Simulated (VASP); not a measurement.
# Nb2AlC (P6_3/mmc) in VASP: single point with r2SCAN

Aim: the single point of Nb2AlC with r2SCAN.

Everything below comes from runs of VASP 6.6.1. Logs are shortened: lines on timing, memory, paths and dates and some standing lists are left out, and cuts for length are marked.

## 1. The cell of the first run

The structure is hexagonal, space group P6_3/mmc (No. 194). The conventional cell has a = 3.205 Å, b = 3.205 Å, c = 14.400 Å, α = 90.00°, β = 90.00°, γ = 120.00°. Within 4.1 Å of Al (site symmetry -6m2) lie 6 Nb at 3.00 Å and 6 Al at 3.20 Å and 6 C at 4.05 Å. Nb (site symmetry 3m) has 3 C at 2.23 Å and 3 Al at 3.00 Å and 9 Nb at 3.09 to 3.20 Å within 3.3 Å. Within 2.9 Å of C (site symmetry -3m) lie 6 Nb at 2.23 Å.

## 2. Single point, r2SCAN (16.01 Å³/atom)

The input, POSCAR:

```
Nb2AlC
1.0
    3.2046235316      0.0000000000      0.0000000000
   -1.6023117658      2.7752853879      0.0000000000
    0.0000000000      0.0000000000     14.3998178904
Al Nb C
2 4 2
Direct
    0.3333333333      0.6666666667      0.7500000000
    0.6666666667      0.3333333333      0.2500000000
    0.3333333333      0.6666666667      0.0861061269
    0.6666666667      0.3333333333      0.5861061269
    0.6666666667      0.3333333333      0.9138938731
    0.3333333333      0.6666666667      0.4138938731
    0.0000000000      0.0000000000      0.0000000000
    0.0000000000      0.0000000000      0.5000000000
```

The input, INCAR.step1:

```
SYSTEM = Nb2AlC
  PREC = Accurate
  ENCUT = 520
  ISMEAR = 0
  SIGMA = 0.1
  LREAL = .False.
  LASPH = .True.
  NELM = 60
  NBANDS = 43
  GGA = PE
  ALGO = Normal
  EDIFF = 1E-4
  LWAVE = .True.
  LCHARG = .False.
```

The input, INCAR.step2:

```
SYSTEM = Nb2AlC
  PREC = Accurate
  ENCUT = 520
  EDIFF = 1E-7
  ISMEAR = 0
  SIGMA = 0.1
  LREAL = .False.
  LASPH = .True.
  NELM = 60
  ALGO = Normal
  ISIF = 2
  LWAVE = .False.
  LCHARG = .True.
  METAGGA = R2SCAN
  LMIXTAU = .True.
  LELF = .True.
  LVHAR = .True.
  NBANDS = 43
  ISTART = 1
```

The input, KPOINTS:

```
regular mesh
0
Gamma
  12 12 4
  0 0 0
```

Potentials or basis: VASP PAW PBE potentials, release 64 (Al, Nb_sv, C).

Launch:

```
$ cat potpaw_PBE.64/Al/POTCAR potpaw_PBE.64/Nb_sv/POTCAR potpaw_PBE.64/C/POTCAR > POTCAR
$ cp INCAR.step1 INCAR
$ mpirun -np 1 vasp_std > vasp.out
$ cp INCAR.step2 INCAR
$ mpirun -np 1 vasp_std > vasp.out
```

OUTCAR:

```text
SYSTEM = Nb2AlC
   PREC = Accurate
   ENCUT = 520
   EDIFF = 1E-7
   ISMEAR = 0
   LREAL = .False.
   LASPH = .True.
   NELM = 60
   ISIF = 2
   METAGGA = R2SCAN
   ISTART = 1

 ion  position               nearest neighbor table
   1  0.333  0.667  0.750-   4 3.00   5 3.00   4 3.00   5 3.00   4 3.00   5 3.00
   2  0.667  0.333  0.250-   3 3.00   6 3.00   3 3.00   6 3.00   3 3.00   6 3.00
   3  0.333  0.667  0.086-   7 2.23   7 2.23   7 2.23   2 3.00   2 3.00   2 3.00
   4  0.667  0.333  0.586-   8 2.23   8 2.23   8 2.23   1 3.00   1 3.00   1 3.00
   5  0.667  0.333  0.914-   7 2.23   7 2.23   7 2.23   1 3.00   1 3.00   1 3.00
   6  0.333  0.667  0.414-   8 2.23   8 2.23   8 2.23   2 3.00   2 3.00   2 3.00
   7  0.000  0.000  0.000-   3 2.23   5 2.23   3 2.23   5 2.23   5 2.23   3 2.23
   8  0.000  0.000  0.500-   4 2.23   6 2.23   6 2.23   4 2.23   4 2.23   6 2.23

  LATTYP: Found a hexagonal cell.
 ALAT       =     3.2046235316
 C/A-ratio  =     4.4934507122

  Lattice vectors:

 A1 = (   3.2046235316,   0.0000000000,   0.0000000000)
 A2 = (  -1.6023117658,   2.7752853879,   0.0000000000)
 A3 = (   0.0000000000,   0.0000000000,  14.3998178904)

Analysis of symmetry for initial positions (statically):
=====================================================================
 Subroutine PRICEL returns:
 Original cell was already a primitive cell.

 Routine SETGRP: Setting up the symmetry group for a
 hexagonal supercell.

 Subroutine GETGRP returns: Found 24 space group operations
 (whereof 12 operations were pure point group operations)
 out of a pool of 24 trial point group operations.

The static configuration has the point symmetry D_3d.
 The point group associated with its full space group is D_6h.

Analysis of symmetry for dynamics (positions and initial velocities):
=====================================================================
 Subroutine PRICEL returns:
 Original cell was already a primitive cell.

 Routine SETGRP: Setting up the symmetry group for a
 hexagonal supercell.

 Subroutine GETGRP returns: Found 24 space group operations
 (whereof 12 operations were pure point group operations)
 out of a pool of 24 trial point group operations.

The dynamic configuration has the point symmetry D_3d.
 The point group associated with its full space group is D_6h.

 Subroutine INISYM returns: Found 24 space group operations
 (whereof 12 operations are pure point group operations),
[... 113 lines left out ...]
   NFREE  =      0    steps in history (QN), initial steepest desc. (CG)
   ISIF   =      2    stress and relaxation
   ISYM   =      2    0-nonsym 1-usesym 2-fastsym
   POTIM  = 0.5000    time-step for ionic-motion
   TEBEG  =    0.0;   TEEND  =   0.0 temperature during run
   PSTRESS=    0.0 pullay stress
   NELECT =      66.0000    total number of electrons
   NUPDOWN=      -1.0000    fix difference up-down
   EMIN   =  10.00;   EMAX   =-10.00  energy-range for DOS
   EFERMI =   0.00;   METHOD = LEGACY
   ISMEAR =     0;   SIGMA  =   0.10  broadening in eV -4-tet -1-fermi 0-gaus
   EFERMI_NEDOS =   21; number of points for ismear=-14 and -15
   IALGO  =     38    algorithm
   IMIX   =      4    mixing-type and parameters
     AMIX     =   0.40;   BMIX     =  1.00
     AMIX_MAG =   1.60;   BMIX_MAG =  1.00
  volume/ion in A,a.u.               =      16.01       108.03
  Fermi-wavevector in a.u.,A,eV,Ry     =   1.312529  2.480320 23.439198  1.722732
  Thomas-Fermi vector in A             =   2.442915
   LORBIT       =      0    0 simple, 1 ext, 2 COOP (PROOUT), +10 PAW based schemes
   METAGGA = R2SCAN    functional components
   LHFCALC =     F    Hartree Fock is set to
   AEXX    =    0.0000 exact exchange contribution
   IVDW    =     0    specifies the selected vdW correction
   LEPSILON=     F    determine dielectric tensor
   LRPA    =     F    only Hartree local field effects (RPA)
 non-spin polarized calculation
 Gauss-broadening in eV      SIGMA  =   0.10
  energy-cutoff  :      520.00
  volume of cell :      128.07
 maximum number of plane-waves:      3504
 NGX is ok and might be reduce to    24
   NGX = 11   NGY = 11   NGZ = 53

 number of electron      66.0000000 magnetization

 Free energy of the ion-electron system (eV)
  ---------------------------------------------------
  ext. energy  EPLUGINS =         0.00000000
  ---------------------------------------------------
  free energy    TOTEN  =      -136.98547446 eV

  energy without entropy =     -136.96650714  energy(sigma->0) =     -136.97599080

 E-fermi :   9.2783     XC(G=0): -12.3661

 val. band max:        9.2761479057   @ k =   0.2500   0.0833   0.0000
 cond. band min:       9.2811509255   @ k =   0.0833   0.0833   0.5000
 fundamental gap:      0.0050030198
 Fermi energy:         9.2782916572

 k-point     1 :       0.0000    0.0000    0.0000
  band No.  band energies     occupation
      1     -47.9273      2.00000
      2     -47.9273      2.00000
      3     -47.8534      2.00000
      4     -47.8533      2.00000
      5     -23.5816      2.00000
      6     -23.5779      2.00000
[... 1093 lines left out ...]
     42      11.7953      0.00000
     43      12.5457      0.00000

 [... further k-points ...]

------------------------ aborting loop because EDIFF is reached ----------------------------------------

  FORCE on cell =-STRESS in cart. coord.  units (eV):
  Direction    XX          YY          ZZ          XY          YZ          ZX
  --------------------------------------------------------------------------------------
  -------------------------------------------------------------------------------------
  Total      -11.6023011    -11.6023011    -11.5765786     -0.0000000      0.0000000      0.0000000
  in kB     -145.1486662   -145.1486662   -144.8268693     -0.0000000      0.0000000      0.0000000
  external PRESSURE =    -145.0414006 kB  Pullay stress =       0.0000000 kB

 VOLUME and BASIS-vectors are now :
 -----------------------------------------------------------------------------
  energy-cutoff  :      520.00
  volume of cell :      128.07
      direct lattice vectors                 reciprocal lattice vectors
     3.204623532  0.000000000  0.000000000     0.312049135  0.180161652  0.000000000
    -1.602311766  2.775285388  0.000000000     0.000000000  0.360323304  0.000000000
     0.000000000  0.000000000 14.399817890     0.000000000  0.000000000  0.069445323

 POSITION                                       TOTAL-FORCE (eV/Angst)
 -----------------------------------------------------------------------------------
     -0.00000      1.85019     10.79986         0.000000     -0.000000      0.000000
      1.60231      0.92510      3.59995        -0.000000      0.000000      0.000000
     -0.00000      1.85019      1.23991         0.000000      0.000000      0.001956
      1.60231      0.92510      8.43982         0.000000      0.000000      0.001956
      1.60231      0.92510     13.15991         0.000000      0.000000     -0.001956
     -0.00000      1.85019      5.96000         0.000000     -0.000000     -0.001956
      0.00000      0.00000      0.00000         0.000000      0.000000      0.000000
      0.00000      0.00000      7.19991         0.000000      0.000000      0.000000
 -----------------------------------------------------------------------------------
    total drift:                               -0.000000      0.000000     -0.000000

  FREE ENERGIE OF THE ION-ELECTRON SYSTEM (eV)
  ---------------------------------------------------
  free  energy   TOTEN  =      -136.9854744574 eV

  energy  without entropy=     -136.9665071409  energy(sigma->0) =     -136.97599080
```

OUTCAR.step1:

```text
SYSTEM = Nb2AlC
   PREC = Accurate
   ENCUT = 520
   ISMEAR = 0
   LREAL = .False.
   LASPH = .True.
[... 1352 lines left out ...]
     -0.00000      1.85019      5.96000        -0.000000     -0.000000      0.119378
      0.00000      0.00000      0.00000        -0.000000     -0.000000      0.000000
      0.00000      0.00000      7.19991        -0.000000     -0.000000      0.000000
 -----------------------------------------------------------------------------------
    total drift:                               -0.000000      0.000000     -0.000000

  FREE ENERGIE OF THE ION-ELECTRON SYSTEM (eV)
  ---------------------------------------------------
  free  energy   TOTEN  =       -70.7494926671 eV

  energy  without entropy=      -70.7277906545  energy(sigma->0) =      -70.73864166
```

OSZICAR.step1:

```text
N       E                     dE             d eps       ncg     rms          rms(c)
DAV:   1     0.712966828200E+03    0.71297E+03   -0.34613E+04  4910   0.153E+03
DAV:   2    -0.114550792547E+02   -0.72442E+03   -0.70146E+03  5939   0.591E+02
DAV:   3    -0.754873962595E+02   -0.64032E+02   -0.62849E+02  8132   0.131E+02
DAV:   4    -0.798031534251E+02   -0.43158E+01   -0.42715E+01  7796   0.304E+01
DAV:   5    -0.801277159836E+02   -0.32456E+00   -0.32345E+00  8345   0.895E+00    0.197E+01
DAV:   6    -0.707170571327E+02    0.94107E+01   -0.58979E+01  7004   0.328E+01    0.560E+00
DAV:   7    -0.707834608468E+02   -0.66404E-01   -0.53434E+00  7764   0.986E+00    0.357E+00
DAV:   8    -0.707547025192E+02    0.28758E-01   -0.61534E-01  7028   0.328E+00    0.168E+00
DAV:   9    -0.707501734415E+02    0.45291E-02   -0.11716E-01  7932   0.210E+00    0.638E-01
DAV:  10    -0.707492632916E+02    0.91015E-03   -0.22037E-02  7329   0.913E-01    0.137E-01
DAV:  11    -0.707494681997E+02   -0.20491E-03   -0.18153E-03  7460   0.303E-01    0.539E-02
DAV:  12    -0.707494926671E+02   -0.24467E-04   -0.10864E-04  4230   0.941E-02
   1 F= -.70749493E+02 E0= -.70738642E+02  d E =-.217020E-01
```

Wall time 52 min (1 thread of AMD EPYC 7R13, shared host); peak memory 0.39 GiB.

Results:

```yaml
Free_energy: -136.9855 eV
Pressure: -14.5 GPa
Band_gap_on_the_k_mesh: zero (bands 33 and 34 overlap by 2.17 eV)
```

Caveat: the cell stands under tension; the PAW data sets were made with another functional, which shifts forces and pressure a little.
